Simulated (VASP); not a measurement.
# What goes wrong when the modes of CaF2 (Fluorite) are computed with a bad input, part 2 of 3

Aim: see how common mistakes in a phonon run show up, on CaF2 (Fluorite). The starting structure is a measured crystal structure from the Crystallography Open Database.

VASP 6.6.1.

### Step 2. Reference modes (continued)

Level of this step: LDA; plane waves and PAW (Ca_sv, F) (VASP).

Parts of OUTCAR (step 2):

```text
ion  position               nearest neighbor table
   1  0.000  0.000  0.000-   2 2.31   2 2.31   2 2.31   2 2.31   3 2.31   3 2.31   3 2.31   3 2.31

  LATTYP: Found a face centered cubic cell.
 ALAT       =     5.3365686486

 Subroutine GETGRP returns: Found 48 space group operations
 (whereof 48 operations were pure point group operations)

The static configuration has the point symmetry O_h .

 Found     47 irreducible k-points:

   k-points           NKPTS =     47   k-points in BZ     NKDIM =     47   number of bands    NBANDS=     18

   dimension x,y,z NGX =    28 NGY =   28 NGZ =   28
   dimension x,y,z NGXF=    56 NGYF=   56 NGZF=   56

   ENCUT  =  520.0 eV  38.22 Ry    6.18 a.u.   7.02  7.02  7.02*2*pi/ulx,y,z

   NELECT =      24.0000    total number of electrons

 k-points in reciprocal lattice and weights: Automatic mesh
   0.00000000  0.00000000  0.00000000       0.001
   0.10000000  0.00000000  0.00000000       0.008
   0.20000000  0.00000000  0.00000000       0.008
   0.30000000  0.00000000  0.00000000       0.008
   0.40000000  0.00000000  0.00000000       0.008
   0.50000000  0.00000000  0.00000000       0.004
   0.10000000  0.10000000  0.00000000       0.006
   0.20000000  0.10000000  0.00000000       0.024
   0.30000000  0.10000000  0.00000000       0.024
[...]
-0.30000000  0.40000000  0.20000000       0.024
  -0.30000000  0.50000000  0.20000000       0.012

 average (electrostatic) potential at core
       1 -44.9549       2 -76.5026       3 -76.5026

  Total        0.0012212      0.0012212      0.0012212      0.0000000     -0.0000000      0.0000000
  in kB        0.0514946      0.0514946      0.0514946      0.0000000     -0.0000000      0.0000000
  external PRESSURE =       0.0514946 kB  Pullay stress =       0.0000000 kB

  energy-cutoff  :      520.00
  volume of cell :       37.99
      direct lattice vectors                 reciprocal lattice vectors
     0.000000000  2.668284324  2.668284324    -0.187386327  0.187386327  0.187386327
     2.668284324  0.000000000  2.668284324     0.187386327 -0.187386327  0.187386327
     2.668284324  2.668284324  0.000000000     0.187386327  0.187386327 -0.187386327

 POSITION                                       TOTAL-FORCE (eV/Angst)
 -----------------------------------------------------------------------------------
      0.00000      0.00000      0.00000         0.000000     -0.000000      0.000000
      4.00243      4.00243      4.00243         0.000000     -0.000000     -0.000000
      1.33414      1.33414      1.33414        -0.000000      0.000000      0.000000
 -----------------------------------------------------------------------------------
    total drift:                                0.000000      0.000000      0.000000

 MACROSCOPIC STATIC DIELECTRIC TENSOR (including local field effects in DFT)
 ------------------------------------------------------
           2.359037     0.000000     0.000000
           0.000000     2.359037     0.000000
           0.000000    -0.000000     2.359037
 ------------------------------------------------------

 PIEZOELECTRIC TENSOR (including local field effects)  for field in x, y, z        (C/m^2)
          XX          YY          ZZ          XY          YZ          ZX
  --------------------------------------------------------------------------------
  x     0.00000     0.00000     0.00000     0.00000     0.00000     0.00000
  y     0.00000     0.00000     0.00000     0.00000     0.00000     0.00000
  z     0.00000     0.00000     0.00000     0.00000     0.00000     0.00000

 BORN EFFECTIVE CHARGES (including local field effects) (in |e|, cummulative output)
 ---------------------------------------------------------------------------------
 ion    1
    1     2.37648     0.00000     0.00000
    2     0.00000     2.37648     0.00000
    3     0.00000     0.00000     2.37648
 ion    2
    1    -1.18824     0.00000     0.00000
    2     0.00000    -1.18824     0.00000
    3     0.00000     0.00000    -1.18824
 ion    3
    1    -1.18824     0.00000     0.00000
    2     0.00000    -1.18824     0.00000
    3     0.00000     0.00000    -1.18824

 Eigenvectors and eigenvalues of the dynamical matrix
 ----------------------------------------------------

   1 f  =   10.185918 THz    64.000011 2PiTHz  339.765657 cm-1    42.125554 meV
             X         Y         Z           dx          dy          dz
      0.000000  0.000000  0.000000     0.000000   -0.000000   -0.000000
      4.002426  4.002426  4.002426    -0.563077   -0.173099    0.391128
      1.334142  1.334142  1.334142     0.563077    0.173099   -0.391128

   2 f  =   10.185918 THz    64.000011 2PiTHz  339.765657 cm-1    42.125554 meV
             X         Y         Z           dx          dy          dz
      0.000000  0.000000  0.000000     0.000000   -0.000000    0.000000
      4.002426  4.002426  4.002426     0.194092   -0.679612   -0.021353
      1.334142  1.334142  1.334142    -0.194092    0.679612    0.021353

   3 f  =   10.185918 THz    64.000011 2PiTHz  339.765657 cm-1    42.125554 meV
             X         Y         Z           dx          dy          dz
      0.000000  0.000000  0.000000     0.000000   -0.000000   -0.000000
      4.002426  4.002426  4.002426    -0.381147   -0.090356   -0.588696
      1.334142  1.334142  1.334142     0.381147    0.090356    0.588696

   4 f  =    8.461611 THz    53.165870 2PiTHz  282.248960 cm-1    34.994395 meV
             X         Y         Z           dx          dy          dz
      0.000000  0.000000  0.000000    -0.300949   -0.039741   -0.628521
      4.002426  4.002426  4.002426     0.218328    0.028831    0.455969
      1.334142  1.334142  1.334142     0.218328    0.028831    0.455969

   5 f  =    8.461611 THz    53.165870 2PiTHz  282.248960 cm-1    34.994395 meV
             X         Y         Z           dx          dy          dz
      0.000000  0.000000  0.000000    -0.628051   -0.032587    0.302785
      4.002426  4.002426  4.002426     0.455628    0.023641   -0.219659
      1.334142  1.334142  1.334142     0.455628    0.023641   -0.219659

   6 f  =    8.461611 THz    53.165870 2PiTHz  282.248960 cm-1    34.994395 meV
             X         Y         Z           dx          dy          dz
      0.000000  0.000000  0.000000     0.046583   -0.696094    0.021709
      4.002426  4.002426  4.002426    -0.033794    0.504991   -0.015749
      1.334142  1.334142  1.334142    -0.033794    0.504991   -0.015749

   7 f/i=    0.004415 THz     0.027738 2PiTHz    0.147254 cm-1     0.018257 meV
             X         Y         Z           dx          dy          dz
      0.000000  0.000000  0.000000     0.094930    0.001868   -0.709786
      4.002426  4.002426  4.002426     0.065427    0.001288   -0.489195
      1.334142  1.334142  1.334142     0.065427    0.001288   -0.489195

   8 f/i=    0.004415 THz     0.027738 2PiTHz    0.147254 cm-1     0.018257 meV
             X         Y         Z           dx          dy          dz
      0.000000  0.000000  0.000000    -0.330714   -0.633509   -0.045899
      4.002426  4.002426  4.002426    -0.227932   -0.436624   -0.031634
      1.334142  1.334142  1.334142    -0.227932   -0.436624   -0.031634

   9 f/i=    0.004415 THz     0.027738 2PiTHz    0.147254 cm-1     0.018257 meV
             X         Y         Z           dx          dy          dz
      0.000000  0.000000  0.000000    -0.628036    0.333878   -0.083117
      4.002426  4.002426  4.002426    -0.432851    0.230114   -0.057286
      1.334142  1.334142  1.334142    -0.432851    0.230114   -0.057286

 MACROSCOPIC STATIC DIELECTRIC TENSOR IONIC CONTRIBUTION
 ------------------------------------------------------
           4.705471    -0.000000     0.000000
          -0.000000     4.705471     0.000000
           0.000000     0.000000     4.705471
 ------------------------------------------------------

 ELASTIC MODULI CONTR FROM IONIC RELAXATION (kBar)
 Direction    XX          YY          ZZ          XY          YZ          ZX
 --------------------------------------------------------------------------------
 XX          -0.0000     -0.0000     -0.0000      0.0000      0.0000      0.0000
 YY          -0.0000     -0.0000     -0.0000      0.0000      0.0000      0.0000
 ZZ          -0.0000     -0.0000     -0.0000      0.0000      0.0000      0.0000
 XY           0.0000      0.0000      0.0000   -133.8010     -0.0000     -0.0000
 YZ           0.0000      0.0000      0.0000     -0.0000   -133.8010     -0.0000
 ZX           0.0000      0.0000      0.0000     -0.0000     -0.0000   -133.8010
 --------------------------------------------------------------------------------

 PIEZOELECTRIC TENSOR IONIC CONTR  for field in x, y, z        (C/m^2)
          XX          YY          ZZ          XY          YZ          ZX
  --------------------------------------------------------------------------------
  x     0.00000    -0.00000     0.00000     0.00000     0.00000    -0.00000
  y     0.00000    -0.00000    -0.00000     0.00000     0.00000    -0.00000
  z     0.00000     0.00000     0.00000    -0.00000    -0.00000    -0.00000
```

Energies printed during the response cycles are not total energies of the cell.

Reference: the zone-centre modes are T2g 339.8, T1u 282.2 cm⁻¹.

### Step 3. Modes with finite displacements, else as the reference

Against step 2 the input has IBRION = 6, NFREE = 2, POTIM = 0.015, no LEPSILON and no LPEAD (also changed: NSW).

INCAR

```
SYSTEM = CaF2
PREC = Accurate
ENCUT = 520
EDIFF = 1E-08
NELM = 100
ISMEAR = 0
SIGMA = 0.03
LREAL = .FALSE.
ALGO = Normal
GGA = CA
NBANDS = 18
LORBIT = 11
LWAVE = .FALSE.
LCHARG = .FALSE.
KPAR = 8
IBRION = 6
NFREE = 2
POTIM = 0.015
NSW = 1
ISIF = 2
```

POSCAR

```
CaF2
1.0
    0.0000000000      2.6682843243      2.6682843243
    2.6682843243      0.0000000000      2.6682843243
    2.6682843243      2.6682843243      0.0000000000
Ca F
1 2
Direct
    0.0000000000      0.0000000000      0.0000000000
    0.7500000000      0.7500000000      0.7500000000
    0.2500000000      0.2500000000      0.2500000000
```

KPOINTS

```
Automatic mesh
0
Gamma
10 10 10
0 0 0
```

Potentials, in the order of the species: Ca_sv and F (LDA family, release 64).

Started as:

```bash
mpirun -np 8 vasp_std
```

What it wrote:

```text
[banner, memory and clock lines left out]
running    8 mpi-ranks, on    1 nodes
[...]
[... a notice as in an earlier step ...]

 LDA part: xc-table for (Slater(with rela. corr.)+CA(PZ))
 , standard interpolation
 POSCAR, INCAR and KPOINTS ok, starting setup
[...]
entering main loop
       N       E                     dE             d eps       ncg     rms          rms(c)
[... 15 cycles as in an earlier step ...]
   1 F= -.19007207E+02 E0= -.19007207E+02  d E =-.240562E-39
[... from here on, the cycles between the ionic steps are left out ...]
   2 F= -.19006563E+02 E0= -.19006563E+02  d E =-.232860E-39
   3 F= -.19006563E+02 E0= -.19006563E+02  d E =-.231854E-39
   4 F= -.19006593E+02 E0= -.19006593E+02  d E =-.271852E-39
   5 F= -.19006593E+02 E0= -.19006593E+02  d E =-.268116E-39
 Finite differences progress:
  Degree of freedom:   2/  2
  Displacement:        2/  2
  Total:               4/  4
```

Wall time 37 s (8 MPI ranks of AMD EPYC 7R43, shared host); peak memory 2.1 GiB.

OUTCAR, selected parts (step 3):

```text
  Total        0.0052061      0.0037374      0.0037374      0.0000000     -0.0538566      0.0000000
  in kB        0.2195296      0.1575999      0.1575999      0.0000000     -2.2710314      0.0000000
  external PRESSURE =       0.1782432 kB  Pullay stress =       0.0000000 kB

 POSITION                                       TOTAL-FORCE (eV/Angst)
 -----------------------------------------------------------------------------------
      0.00000      0.00000      0.00000        -0.042829      0.000000      0.000000
      3.98743      4.00243      4.00243         0.081906      0.000000      0.000000
      1.33414      1.33414      1.33414        -0.039077      0.000000      0.000000
 -----------------------------------------------------------------------------------
    total drift:                                0.000007     -0.000000     -0.000001

  FREE ENERGIE OF THE ION-ELECTRON SYSTEM (eV)
  ---------------------------------------------------
  free  energy   TOTEN  =       -19.0065926494 eV

  energy  without entropy=      -19.0065926494  energy(sigma->0) =      -19.00659265

[... 2 parts as in an earlier step ...]

[... 1 further part left out ...]
[key lines of the parts left out:]
E-fermi :  -0.6927
```

The last energy, forces and stress in OUTCAR belong to the last displaced cell, not to that of POSCAR.

With finite displacements, else as the reference the modes are T2g 339.6, T1u 282.2 cm⁻¹; the largest shift is -0.2 cm⁻¹, in T2g, from the reference.

### Step 4. Modes with a cutoff far too low

A slip made on purpose: a cutoff far too low. Against step 2 the input has ENCUT = 220 (also changed: NELM).

INCAR

```
SYSTEM = CaF2
PREC = Accurate
ENCUT = 220
EDIFF = 1E-08
NELM = 60
ISMEAR = 0
SIGMA = 0.03
LREAL = .FALSE.
ALGO = Normal
GGA = CA
NBANDS = 18
LORBIT = 11
LWAVE = .FALSE.
LCHARG = .FALSE.
KPAR = 8
IBRION = 8
LEPSILON = .TRUE.
LPEAD = .TRUE.
ISIF = 2
```

POSCAR is that of step 3.

KPOINTS is that of step 3.

Started as:

```bash
mpirun -np 8 vasp_std
```

What it wrote:

```text
[... set-up lines as in an earlier step ...]
 entering main loop
       N       E                     dE             d eps       ncg     rms          rms(c)
DAV:   1     0.119774333071E+03    0.11977E+03   -0.84660E+03  1780   0.727E+02
DAV:   2    -0.154895891368E+02   -0.13526E+03   -0.13129E+03  2050   0.252E+02
DAV:   3    -0.200112011927E+02   -0.45216E+01   -0.45087E+01  1904   0.485E+01
DAV:   4    -0.201408064259E+02   -0.12961E+00   -0.12953E+00  2646   0.655E+00
[...]
DAV:  12    -0.187820538424E+02    0.97741E-07   -0.89808E-07  2344   0.595E-03    0.694E-04
DAV:  13    -0.187820539285E+02   -0.86078E-07   -0.55757E-08  2626   0.134E-03    0.990E-05
DAV:  14    -0.187820539235E+02    0.49445E-08   -0.18335E-09  1120   0.296E-04
   1 F= -.18782054E+02 E0= -.18782054E+02  d E =-.969533E-44
 Linear response reoptimize wavefunctions to high precision
DAV:   1    -0.187820539261E+02   -0.25711E-08   -0.17694E-10  1046   0.972E-05
DAV:   2    -0.187820539261E+02    0.81855E-11   -0.42411E-11   880   0.332E-05
 Linear response to external field (no local field effect), progress :
[...]
RMM:  16    -0.403219951956E+00   -0.83246E-07    0.19159E-07  8752   0.455E-04    0.525E-05
 first order change of Fermi-energy   0.11386E-04
 force on displaced ion       1 direction 1 :  -3.035   0.000   0.000
 Born effective charge ion    1 direction 1 :   2.391   0.000   0.000
 Linear response progress:
  Degree of freedom:   2/  2
       N       E                     dE             d eps       ncg     rms          rms(c)
RMM:   1    -0.516458947245E+00   -0.51646E+00    0.44725E-01 12154   0.366E+00
RMM:   2    -0.514442319273E+00    0.20166E-02   -0.19493E-02 10411   0.667E-01    0.522E-01
RMM:   3    -0.513622764978E+00    0.81955E-03   -0.15865E-03 11606   0.217E-01    0.280E-01
RMM:   4    -0.515183098040E+00   -0.15603E-02   -0.70116E-04 10561   0.179E-01    0.130E-02
[...]
RMM:  13    -0.515690153811E+00   -0.24535E-07    0.10345E-07 16650   0.554E-05    0.465E-06
RMM:  14    -0.515690176155E+00   -0.22344E-07    0.84742E-08 15469   0.275E-05    0.205E-06
RMM:  15    -0.515690169349E+00    0.68059E-08    0.29952E-08 15571   0.147E-05    0.121E-06
 first order change of Fermi-energy   0.30541E-04
 force on displaced ion       2 direction 1 :  -5.393   0.000   0.000
 Born effective charge ion    2 direction 1 :  -1.195   0.000   0.000
 Born effective charges drift removed
 Linear response finished
```

Run time: 38 s. Hardware: 8 MPI ranks; peak memory 1.4 GiB.

OUTCAR, selected parts (step 4):

```text
  Total      -53.2386756    -53.2386756    -53.2386756     -0.0000000      0.0000000     -0.0000000
  in kB    -2244.9750338  -2244.9750338  -2244.9750338     -0.0000000      0.0000000     -0.0000000
  external PRESSURE =   -2244.9750338 kB  Pullay stress =       0.0000000 kB

 POSITION                                       TOTAL-FORCE (eV/Angst)
 -----------------------------------------------------------------------------------
      0.00000      0.00000      0.00000        -0.000000     -0.000000      0.000000
      4.00243      4.00243      4.00243         0.000000      0.000000     -0.000000
      1.33414      1.33414      1.33414        -0.000000     -0.000000      0.000000
 -----------------------------------------------------------------------------------
    total drift:                                0.000000      0.000000      0.000000

 MACROSCOPIC STATIC DIELECTRIC TENSOR (including local field effects in DFT)
 ------------------------------------------------------
           2.267453    -0.000000     0.000000
          -0.000000     2.267453    -0.000000
           0.000000    -0.000000     2.267453
 ------------------------------------------------------

 MACROSCOPIC STATIC DIELECTRIC TENSOR IONIC CONTRIBUTION
 ------------------------------------------------------
           8.940243     0.000000    -0.000000
          -0.000000     8.940243     0.000000
          -0.000000     0.000000     8.940243
 ------------------------------------------------------

[... 1 part as in an earlier step ...]

[... 1 further part left out ...]
```

With a cutoff far too low the modes are T2g 363.9, T1u 206.2 cm⁻¹; the largest shift is -76.0 cm⁻¹, in T1u, from the reference.

### Step 5. Modes with perturbation theory asked for with a meta-GGA

A slip made on purpose: perturbation theory asked for with a meta-GGA. Against step 2 the input has METAGGA = R2SCAN, LASPH = .TRUE. and no GGA (also changed: NELM).

Changes to INCAR since step 4:

```diff
@@ -2,3 +2,3 @@
 PREC = Accurate
-ENCUT = 220
+ENCUT = 520
 EDIFF = 1E-08
@@ -9,3 +9,2 @@
 ALGO = Normal
-GGA = CA
 NBANDS = 18
@@ -19 +18,3 @@
 ISIF = 2
+METAGGA = R2SCAN
+LASPH = .TRUE.
```

POSCAR is that of step 4.

KPOINTS is that of step 4.

Started as:

```bash
mpirun -np 8 vasp_std
```

What it wrote:

```text
[banner, memory and clock lines left out]
running    8 mpi-ranks, on    1 nodes
[...]
[... a notice as in an earlier step ...]

|                                                                             |
|               ----> ADVICE to this user running VASP <----                  |
|                                                                             |
|     You enforced a specific xc type in the INCAR file but a different       |
|     [... a line on the potential file left out ...]
|     I HOPE YOU KNOW WHAT YOU ARE DOING!                                     |
|                                                                             |

 LDA part: xc-table for (None), standard interpolation
 POSCAR, INCAR and KPOINTS ok, starting setup
[...]
entering main loop
       N       E                     dE             d eps       ncg     rms          rms(c)
DAV:   1     0.122261881581E+03    0.12226E+03   -0.14053E+04  1692   0.140E+03
DAV:   2    -0.110121133067E+03   -0.23238E+03   -0.22619E+03  2070   0.375E+02
[...]
1 F= -.11340458E+03 E0= -.11340458E+03  d E =-.114309E-27
|                                                                             |
|     EEEEEEE  RRRRRR   RRRRRR   OOOOOOO  RRRRRR      ###     ###     ###     |
|     E        R     R  R     R  O     O  R     R     ###     ###     ###     |
|     E        R     R  R     R  O     O  R     R     ###     ###     ###     |
|     EEEEE    RRRRRR   RRRRRR   O     O  RRRRRR       #       #       #      |
|     E        R   R    R   R    O     O  R   R                               |
|     E        R    R   R    R   O     O  R    R      ###     ###     ###     |
|     EEEEEEE  R     R  R     R  OOOOOOO  R     R     ###     ###     ###     |
|                                                                             |
|     You have switched on METAGGA and linear-response routines. This         |
|     combination is currently not supported. If you have selected            |
|     LEPSILON=.TRUE., you can try using LCALCEPS=.TRUE. instead. In all      |
|     other cases, VASP will stop. SOOO sorry...                              |
|                                                                             |
|       ---->  I REFUSE TO CONTINUE WITH THIS SICK JOB ... BYE!!! <----       |
|                                                                             |

1
1
1
1
1
1
1
1
```

Elapsed: 38 s, on 8 MPI ranks.

VASP stopped with this message: “You have switched on METAGGA and linear-response routines. This combination is currently not supported. If you have selected LEPSILON=.TRUE., you can try using LCALCEPS=.TRUE. instead”.

(Part 2 of 3 ends here.)

[Lines on the potential files, build, host, timing and source positions are cut from VASP's logs without a mark.]

[Logs are printed without paths, hosts, clocks, repeated set-up lines and the standing remarks that a program may print on its own settings, such as how far it seeks lower states.]

[Hosts, paths, dates, database ids (printed as entryN), source tags and the programs' standing remarks are cut or masked in the printed files.]
